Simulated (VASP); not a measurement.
# SrCaAl4 (F-43m) in VASP: a series of runs

The runs below take SrCaAl4 through single point, relaxation of cell and atoms, with r2SCAN.

Program: VASP 6.6.1. These are calculated values, not measurements. Logs are shortened: lines on timing, memory, paths and dates and some standing lists are left out, and cuts for length are marked.

**1. The cell of the first run**

It takes space group F-43m (No. 216, cubic). The conventional cell has a = 8.130 Å, b = 8.130 Å, c = 8.130 Å, α = 90.00°, β = 90.00°, γ = 90.00°. Sr (site symmetry -43m) has 12 Al at 3.37 Å and 4 Ca at 3.52 Å within 4.4 Å. Ca (site symmetry -43m) has 12 Al at 3.37 Å and 4 Sr at 3.52 Å within 4.4 Å. Al (site symmetry 3m) has 6 Al at 2.87 to 2.88 Å and 3 Ca at 3.37 Å and 3 Sr at 3.37 Å within 3.8 Å.

**2. Single point, r2SCAN**

The input, POSCAR:

```
SrCaAl4
1.0
    0.0000000000      4.0649562971      4.0649562971
    4.0649562971      0.0000000000      4.0649562971
    4.0649562971      4.0649562971      0.0000000000
Sr Ca Al
1 1 4
Direct
    0.5000000000      0.5000000000      0.5000000000
    0.2500000000      0.2500000000      0.2500000000
    0.8751274811      0.8751274811      0.3746175567
    0.3746175567      0.8751274811      0.8751274811
    0.8751274811      0.8751274811      0.8751274811
    0.8751274811      0.3746175567      0.8751274811
```

The input, INCAR.step1:

```
ALGO = Normal
EDIFF = 1E-4
ENCUT = 520
GGA = PE
ISMEAR = -1
LASPH = True
LCHARG = False
LREAL = False
LWAVE = True
NBANDS = 25
NELM = 60
PREC = Accurate
SIGMA = 0.1
```

The input, INCAR.step2:

```
ALGO = Normal
EDIFF = 1E-6
ENCUT = 520
ISIF = 2
ISMEAR = -1
ISTART = 1
LASPH = True
LCHARG = True
LELF = True
LMIXTAU = True
LREAL = False
LVHAR = True
LWAVE = False
METAGGA = R2SCAN
NBANDS = 25
NELM = 60
PREC = Accurate
SIGMA = 0.1
```

The input, KPOINTS:

```
k-points
0
Gamma
  5 5 5
```

Potentials or basis: VASP PAW PBE potentials, release 64 (Sr_sv, Ca_sv, Al).

Run with:

```bash
$ cat potpaw_PBE.64/Sr_sv/POTCAR potpaw_PBE.64/Ca_sv/POTCAR potpaw_PBE.64/Al/POTCAR > POTCAR
$ cp INCAR.step1 INCAR
$ mpirun -np 1 vasp_std > vasp.out
$ cp INCAR.step2 INCAR
$ mpirun -np 1 vasp_std > vasp.out
```

OUTCAR:

```text
EDIFF = 1E-6
   ENCUT = 520
   ISIF = 2
   ISMEAR = -1
   ISTART = 1
   LASPH = True
   LREAL = False
   METAGGA = R2SCAN
   NELM = 60
   PREC = Accurate

 ion  position               nearest neighbor table
   1  0.500  0.500  0.500-   4 3.37   6 3.37   3 3.37   4 3.37   3 3.37   6 3.37   5 3.37   5 3.37
                             5 3.37   3 3.37   4 3.37   6 3.37   2 3.52   2 3.52   2 3.52   2 3.52
   2  0.250  0.250  0.250-   1 3.52   1 3.52   1 3.52   1 3.52
   3  0.875  0.875  0.375-   4 2.87   5 2.87   6 2.87   5 2.88   6 2.88   4 2.88   1 3.37   1 3.37
                             1 3.37
   4  0.375  0.875  0.875-   3 2.87   5 2.87   6 2.87   5 2.88   3 2.88   6 2.88   1 3.37   1 3.37
                             1 3.37
   5  0.875  0.875  0.875-   3 2.87   4 2.87   6 2.87   3 2.88   6 2.88   4 2.88   1 3.37   1 3.37
                             1 3.37
   6  0.875  0.375  0.875-   3 2.87   4 2.87   5 2.87   3 2.88   5 2.88   4 2.88   1 3.37   1 3.37
                             1 3.37

  LATTYP: Found a face centered cubic cell.
 ALAT       =     8.1299125942

  Lattice vectors:

 A1 = (   0.0000000000,   4.0649562971,   4.0649562971)
 A2 = (   4.0649562971,   0.0000000000,   4.0649562971)
 A3 = (   4.0649562971,   4.0649562971,   0.0000000000)

Analysis of symmetry for initial positions (statically):
=====================================================================
 Subroutine PRICEL returns:
 Original cell was already a primitive cell.

 Routine SETGRP: Setting up the symmetry group for a
 face centered cubic supercell.

 Subroutine GETGRP returns: Found 24 space group operations
 (whereof 24 operations were pure point group operations)
 out of a pool of 48 trial point group operations.

The static configuration has the point symmetry T_d .

Analysis of symmetry for dynamics (positions and initial velocities):
=====================================================================
 Subroutine PRICEL returns:
 Original cell was already a primitive cell.

 Routine SETGRP: Setting up the symmetry group for a
 face centered cubic supercell.

 Subroutine GETGRP returns: Found 24 space group operations
 (whereof 24 operations were pure point group operations)
 out of a pool of 48 trial point group operations.

The dynamic configuration has the point symmetry T_d .

 Subroutine INISYM returns: Found 24 space group operations
 (whereof 24 operations are pure point group operations),
 and found     1 'primitive' translations

----------------------------------------------------------------------------------------

                                     Primitive cell

  volume of cell :     134.3376

  direct lattice vectors                    reciprocal lattice vectors
     0.000000000  4.064956297  4.064956297    -0.123002552  0.123002552  0.123002552
     4.064956297  0.000000000  4.064956297     0.123002552 -0.123002552  0.123002552
     4.064956297  4.064956297  0.000000000     0.123002552  0.123002552 -0.123002552

  length of vectors
     5.748716326  5.748716326  5.748716326     0.213046670  0.213046670  0.213046670

  position of ions in fractional coordinates (direct lattice)
     0.500000000  0.500000000  0.500000000
     0.250000000  0.250000000  0.250000000
     0.875127481  0.875127481  0.374617557
     0.374617557  0.875127481  0.875127481
     0.875127481  0.875127481  0.875127481
     0.875127481  0.374617557  0.875127481

  ion indices of the primitive-cell ions
   primitive index   ion index
                 1           1
                 2           2
                 3           3
                 4           4
                 5           5
                 6           6

----------------------------------------------------------------------------------------

 KPOINTS: k-points

Automatic generation of k-mesh.
 Grid dimensions read from file:
 generate k-points for:    5    5    5

 Generating k-lattice:

  Cartesian coordinates                     Fractional coordinates (reciprocal lattice)
    -0.024600510  0.024600510  0.024600510     0.200000000  0.000000000  0.000000000
     0.024600510 -0.024600510  0.024600510     0.000000000  0.200000000  0.000000000
     0.024600510  0.024600510 -0.024600510     0.000000000  0.000000000  0.200000000

  Length of vectors
     0.042609334  0.042609334  0.042609334

  Shift w.r.t. Gamma in fractional coordinates (k-lattice)
     0.000000000  0.000000000  0.000000000

 Subroutine IBZKPT returns following result:
 ===========================================

 Found     10 irreducible k-points:

 Following reciprocal coordinates:
            Coordinates               Weight
  0.000000  0.000000  0.000000      1.000000
  0.200000  0.000000  0.000000      8.000000
  0.400000  0.000000  0.000000      8.000000
  0.200000  0.200000  0.000000      6.000000
  0.400000  0.200000  0.000000     24.000000
 -0.400000  0.200000  0.000000     24.000000
 -0.200000  0.200000  0.000000     12.000000
  0.400000  0.400000  0.000000      6.000000
 -0.400000  0.400000  0.000000     12.000000
 -0.400000  0.400000  0.200000     24.000000
   k-points           NKPTS =     10   k-points in BZ     NKDIM =     10   number of bands    NBANDS=     25
   number of dos      NEDOS =    301   number of ions     NIONS =      6
   total plane-waves  NPLWV = 110592
   dimension x,y,z NGX =    48 NGY =   48 NGZ =   48
   dimension x,y,z NGXF=    96 NGYF=   96 NGZF=   96
   ions per type =               1   1   4
   NGX,Y,Z   is equivalent  to a cutoff of  13.88, 13.88, 13.88 a.u.
   NGXF,Y,Z  is equivalent  to a cutoff of  27.76, 27.76, 27.76 a.u.
 SYSTEM =  unknown system
   PREC   = accura    normal or accurate (medium, high low for compatibility)
   ISTART =      1    job   : 0-new  1-cont  2-samecut
   ICHARG =      0    charge: 1-file 2-atom 10-const
   ISPIN  =      1    spin polarized calculation?
   LNONCOLLINEAR =      F non collinear calculations
   LSORBIT =      F    spin-orbit coupling
   LASPH  =      T    aspherical Exc in radial PAW
   ENCUT  =  520.0 eV  38.22 Ry    6.18 a.u.  10.69 10.69 10.69*2*pi/ulx,y,z
   NELM   =     60;   NELMIN=  2; NELMDL=  0     # of ELM steps
   EDIFF  = 0.1E-05   stopping-criterion for ELM
   LREAL  =      F    real-space projection
   EDIFFG = 0.1E-04   stopping-criterion for IOM
   NSW    =      0    number of steps for IOM
   IBRION =     -1    ionic relax: 0-MD 1-quasi-New 2-CG
   NFREE  =      0    steps in history (QN), initial steepest desc. (CG)
   ISIF   =      2    stress and relaxation
   ISYM   =      2    0-nonsym 1-usesym 2-fastsym
   POTIM  = 0.5000    time-step for ionic-motion
   TEBEG  =    0.0;   TEEND  =   0.0 temperature during run
   PSTRESS=    0.0 pullay stress
   NELECT =      32.0000    total number of electrons
   NUPDOWN=      -1.0000    fix difference up-down
   EMIN   =  10.00;   EMAX   =-10.00  energy-range for DOS
   EFERMI =   0.00;   METHOD = LEGACY
   ISMEAR =    -1;   SIGMA  =   0.10  broadening in eV -4-tet -1-fermi 0-gaus
   EFERMI_NEDOS =   21; number of points for ismear=-14 and -15
   IALGO  =     38    algorithm
   IMIX   =      4    mixing-type and parameters
     AMIX     =   0.40;   BMIX     =  1.00
     AMIX_MAG =   1.60;   BMIX_MAG =  1.00
  volume/ion in A,a.u.               =      22.39       151.09
  Fermi-wavevector in a.u.,A,eV,Ry     =   1.014828  1.917746 14.012301  1.029875
  Thomas-Fermi vector in A             =   2.148078
   LORBIT       =      0    0 simple, 1 ext, 2 COOP (PROOUT), +10 PAW based schemes
   METAGGA = R2SCAN    functional components
   LHFCALC =     F    Hartree Fock is set to
   AEXX    =    0.0000 exact exchange contribution
   IVDW    =     0    specifies the selected vdW correction
   LEPSILON=     F    determine dielectric tensor
   LRPA    =     F    only Hartree local field effects (RPA)
 non-spin polarized calculation
  energy-cutoff  :      520.00
  volume of cell :      134.34
 maximum number of plane-waves:      3695
 NGX is ok and might be reduce to    48
   NGX = 21   NGY = 21   NGZ = 21

 number of electron      31.9999999 magnetization

 Free energy of the ion-electron system (eV)
  ---------------------------------------------------
  ext. energy  EPLUGINS =         0.00000000
  ---------------------------------------------------
  free energy    TOTEN  =       -51.01053235 eV

  energy without entropy =      -50.92070317  energy(sigma->0) =      -50.96561776

 E-fermi :   5.2143     XC(G=0): -10.0391

 val. band max:        5.2073654830   @ k =   0.4000   0.4000   0.0000
 cond. band min:       5.2805217746   @ k =  -0.4000   0.4000   0.0000
 fundamental gap:      0.0731562917
 Fermi energy:         5.2143227332

 k-point     1 :       0.0000    0.0000    0.0000
  band No.  band energies     occupation
      1     -37.6074      2.00000
      2     -31.3022      2.00000
      3     -17.7829      2.00000
      4     -17.7829      2.00000
      5     -17.7829      2.00000
      6     -12.8157      2.00000
[... 17 lines left out ...]
     24      10.1046      0.00000
     25      10.1338      0.00000

 k-point     2 :       0.2000    0.0000    0.0000
  band No.  band energies     occupation
      1     -37.6073      2.00000
      2     -31.3021      2.00000
      3     -17.7839      2.00000
      4     -17.7833      2.00000
      5     -17.7832      2.00000
      6     -12.8234      2.00000
[... 17 lines left out ...]
     24       9.2638      0.00000
     25      10.1658      0.00000

 k-point     3 :       0.4000    0.0000    0.0000
  band No.  band energies     occupation
      1     -37.6073      2.00000
      2     -31.3021      2.00000
      3     -17.7855      2.00000
      4     -17.7839      2.00000
      5     -17.7838      2.00000
      6     -12.8354      2.00000
[... 17 lines left out ...]
     24       8.9431      0.00000
     25      10.1285      0.00000

 k-point     4 :       0.2000    0.2000    0.0000
  band No.  band energies     occupation
      1     -37.6073      2.00000
      2     -31.3021      2.00000
      3     -17.7838      2.00000
      4     -17.7838      2.00000
      5     -17.7833      2.00000
      6     -12.8241      2.00000
[... 17 lines left out ...]
     24       9.6525      0.00000
     25       9.6525      0.00000

 k-point     5 :       0.4000    0.2000    0.0000
  band No.  band energies     occupation
      1     -37.6072      2.00000
      2     -31.3021      2.00000
      3     -17.7856      2.00000
      4     -17.7844      2.00000
      5     -17.7833      2.00000
      6     -12.8322      2.00000
[... 17 lines left out ...]
     24       9.2055      0.00000
     25       9.7605      0.00000

 k-point     6 :      -0.4000    0.2000    0.0000
  band No.  band energies     occupation
      1     -37.6072      2.00000
      2     -31.3021      2.00000
      3     -17.7867      2.00000
      4     -17.7843      2.00000
      5     -17.7833      2.00000
      6     -12.8338      2.00000
[... 17 lines left out ...]
     24       9.4881      0.00000
     25       9.9273      0.00000

 k-point     7 :      -0.2000    0.2000    0.0000
  band No.  band energies     occupation
      1     -37.6073      2.00000
      2     -31.3021      2.00000
      3     -17.7854      2.00000
      4     -17.7836      2.00000
      5     -17.7835      2.00000
      6     -12.8288      2.00000
[... 17 lines left out ...]
     24       9.0282      0.00000
     25      10.0935      0.00000

 k-point     8 :       0.4000    0.4000    0.0000
  band No.  band energies     occupation
      1     -37.6072      2.00000
      2     -31.3021      2.00000
      3     -17.7853      2.00000
      4     -17.7853      2.00000
      5     -17.7840      2.00000
      6     -12.8366      2.00000
[... 17 lines left out ...]
     24       9.4724      0.00000
     25       9.9733      0.00000

 k-point     9 :      -0.4000    0.4000    0.0000
  band No.  band energies     occupation
      1     -37.6072      2.00000
      2     -31.3021      2.00000
      3     -17.7867      2.00000
      4     -17.7852      2.00000
      5     -17.7833      2.00000
      6     -12.8350      2.00000
[... 17 lines left out ...]
     24       9.1658      0.00000
     25       9.8484      0.00000

 k-point    10 :      -0.4000    0.4000    0.2000
  band No.  band energies     occupation
      1     -37.6072      2.00000
      2     -31.3021      2.00000
      3     -17.7867      2.00000
      4     -17.7852      2.00000
      5     -17.7829      2.00000
      6     -12.8319      2.00000
[... 17 lines left out ...]
     24       9.0689      0.00000
     25       9.6543      0.00000

------------------------ aborting loop because EDIFF is reached ----------------------------------------

  FORCE on cell =-STRESS in cart. coord.  units (eV):
  Direction    XX          YY          ZZ          XY          YZ          ZX
  --------------------------------------------------------------------------------------
  -------------------------------------------------------------------------------------
  Total        0.0172043      0.0172043      0.0172043      0.0000000     -0.0000000      0.0000000
  in kB        0.2051866      0.2051866      0.2051866      0.0000000     -0.0000000      0.0000000
  external PRESSURE =       0.2051866 kB  Pullay stress =       0.0000000 kB

 VOLUME and BASIS-vectors are now :
 -----------------------------------------------------------------------------
  energy-cutoff  :      520.00
  volume of cell :      134.34
      direct lattice vectors                 reciprocal lattice vectors
     0.000000000  4.064956297  4.064956297    -0.123002552  0.123002552  0.123002552
     4.064956297  0.000000000  4.064956297     0.123002552 -0.123002552  0.123002552
     4.064956297  4.064956297  0.000000000     0.123002552  0.123002552 -0.123002552

 POSITION                                       TOTAL-FORCE (eV/Angst)
 -----------------------------------------------------------------------------------
      4.06496      4.06496      4.06496         0.000000      0.000000      0.000000
      2.03248      2.03248      2.03248         0.000000      0.000000      0.000000
      5.08016      5.08016      7.11471         0.000017      0.000017     -0.000017
      7.11471      5.08016      5.08016        -0.000017      0.000017      0.000017
      7.11471      7.11471      7.11471        -0.000017     -0.000017     -0.000017
      5.08016      7.11471      5.08016         0.000017     -0.000017      0.000017
 -----------------------------------------------------------------------------------
    total drift:                                0.000001      0.000001      0.000001

  FREE ENERGIE OF THE ION-ELECTRON SYSTEM (eV)
  ---------------------------------------------------
  free  energy   TOTEN  =       -51.0105323487 eV

  energy  without entropy=      -50.9207031724  energy(sigma->0) =      -50.96561776
```

Run time: 5.1 min. Hardware: 1 thread of AMD EPYC 9R45 (Zen 5), shared host; peak memory 0.33 GiB.

Results:

```
Free energy            : -51.0105 eV
Pressure               : 0.0 GPa
Band gap on the k mesh : zero (band 16 reaches 5.83 eV, above the bottom of band 17 at 3.83 eV)
```

Caveat: the PAW data sets were made with another functional, which shifts forces and pressure a little.

**3. Relaxation of cell and atoms, r2SCAN**

The input, POSCAR:

```
SrCaAl4
1.0
    0.0000000000      4.0675890000      4.0675890000
    4.0675890000      0.0000000000      4.0675890000
    4.0675890000      4.0675890000      0.0000000000
Sr Ca Al
1 1 4
Direct
    0.5000000000      0.5000000000      0.5000000000
    0.2500000000      0.2500000000      0.2500000000
    0.8751150000      0.8751150000      0.3746550000
    0.3746550000      0.8751150000      0.8751150000
    0.8751150000      0.8751150000      0.8751150000
    0.8751150000      0.3746550000      0.8751150000
```

The input, INCAR.step1:

```
SYSTEM = SrCaAl4
ALGO     = Normal         ! electronic algorithm
EDIFF    = 1E-4           ! SCF threshold, eV
ENCUT    = 600            ! plane-wave cutoff, eV
GGA      = PE             ! functional
ISMEAR   = -1             ! smearing method
LASPH    = .TRUE.         ! aspherical terms in the spheres
LCHARG   = .FALSE.        ! write CHGCAR
LREAL    = .FALSE.        ! projectors in reciprocal space
LWAVE    = .TRUE.         ! write WAVECAR
NELM     = 80             ! most SCF steps
PREC     = Accurate       ! precision mode
SIGMA    = 0.1            ! smearing width, eV
```

The input, INCAR.step2:

```
SYSTEM = SrCaAl4
ALGO     = Normal         ! electronic algorithm
EDIFF    = 1E-6           ! SCF threshold, eV
EDIFFG   = -0.02          ! ionic threshold
ENCUT    = 600            ! plane-wave cutoff, eV
IBRION   = 2              ! ionic algorithm
ISIF     = 3              ! what is computed and relaxed
ISMEAR   = -1             ! smearing method
ISTART   = 1            
LASPH    = .TRUE.         ! aspherical terms in the spheres
LCHARG   = .FALSE.        ! write CHGCAR
LMIXTAU  = .TRUE.       
LREAL    = .FALSE.        ! projectors in reciprocal space
LWAVE    = .FALSE.        ! write WAVECAR
METAGGA  = R2SCAN         ! meta-GGA
NELM     = 80             ! most SCF steps
NSW      = 80             ! ionic steps
PREC     = Accurate       ! precision mode
SIGMA    = 0.1            ! smearing width, eV
```

The input, KPOINTS:

```
k-points
0
G
  5 5 5
  0 0 0
```

Potentials or basis: VASP PAW PBE potentials, release 64 (Sr_sv, Ca_sv, Al).

Run with:

```bash
$ cat potpaw_PBE.64/Sr_sv/POTCAR potpaw_PBE.64/Ca_sv/POTCAR potpaw_PBE.64/Al/POTCAR > POTCAR
$ cp INCAR.step1 INCAR
$ mpirun -np 1 vasp_std > vasp.out
$ cp INCAR.step2 INCAR
$ mpirun -np 1 vasp_std > vasp.out
```

Run time: 4.3 min. Hardware: 1 thread of AMD EPYC 9R45 (Zen 5), shared host; peak memory 0.33 GiB.

The run converged. Its results:

| Property | Result |
| --- | --- |
| Free energy | -51.0119 eV |
| Pressure after relaxing | -0.1 GPa |
| Band gap on the k mesh | zero (band 16 reaches 5.82 eV, above the bottom of band 17 at 3.82 eV) |

Final structure:
```cif
data_structure
_symmetry_space_group_name_H-M 'P 1'
_symmetry_Int_Tables_number 1
_cell_length_a 5.7524
_cell_length_b 5.7524
_cell_length_c 5.7524
_cell_angle_alpha 60.000
_cell_angle_beta 60.000
_cell_angle_gamma 60.000
_cell_volume 134.60
loop_
_atom_site_label
_atom_site_type_symbol
_atom_site_fract_x
_atom_site_fract_y
_atom_site_fract_z
_atom_site_occupancy
Sr1 Sr 0.50000 0.50000 0.50000 1
Ca1 Ca 0.25000 0.25000 0.25000 1
Al1 Al 0.87511 0.87511 0.37466 1
Al2 Al 0.37466 0.87511 0.87511 1
Al3 Al 0.87511 0.87511 0.87511 1
Al4 Al 0.87511 0.37466 0.87511 1
```

Levels at points of the mesh, in eV from the Fermi level:
```
           k point  band 14  band 15  band 16  band 17  band 18  band 19
(0.00, 0.00, 0.00)    -2.17    -2.17    -2.17    -1.38    -1.38     1.24
```

Caveat: the relaxation stopped at its first step, so nothing moved; the PAW data sets were made with another functional, which shifts forces and pressure a little.
